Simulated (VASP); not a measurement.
CuS, 2 atoms in the cell. Symmetry: Fm-3m, No. 225, cubic system. Conventional cell: a = 4.880 Å, b = 4.880 Å, c = 4.880 Å, α = 90.00°, β = 90.00°, γ = 90.00°. Cu (site symmetry m-3m) is surrounded by 6 S at 2.44 Å. S (site symmetry m-3m) is surrounded by 6 Cu at 2.44 Å. Measurements of this composition are mostly on another form, of space group No. 194.

* Program: VASP 6.6.1
* Task: relaxation of cell and atoms
* Functional: r2SCAN
* Dispersion: rVV10
* Potentials or basis: VASP PAW PBE potentials, release 54 (Cu, S)
* Cutoff: 600 eV
* k mesh: 9 × 9 × 9
* Occupations: tetrahedron
* Spin: no spin polarisation
* Further INCAR settings: ALGO = Normal; EDIFF = 1e-07; IBRION = 2; EDIFFG = -0.02; NSW = 40; ISIF = 3

Potentials or basis: VASP PAW PBE potentials, release 54 (Cu, S).

The run is started by

```sh
$ cat potpaw_PBE.54/Cu/POTCAR potpaw_PBE.54/S/POTCAR > POTCAR
$ mpirun -np 1 vasp_std > vasp.out
```

Hardware: 1 thread of Intel(R) Xeon(R) Platinum 8488C (Sapphire Rapids) (shared host).

Question: Estimate the wall time of this run.

Answer: It took 5.1 min on 1 thread of Intel(R) Xeon(R) Platinum 8488C (Sapphire Rapids), with other jobs on the host, peak memory 0.27 GiB. Counts: scf iterations 50, k points 35, ion steps 3.
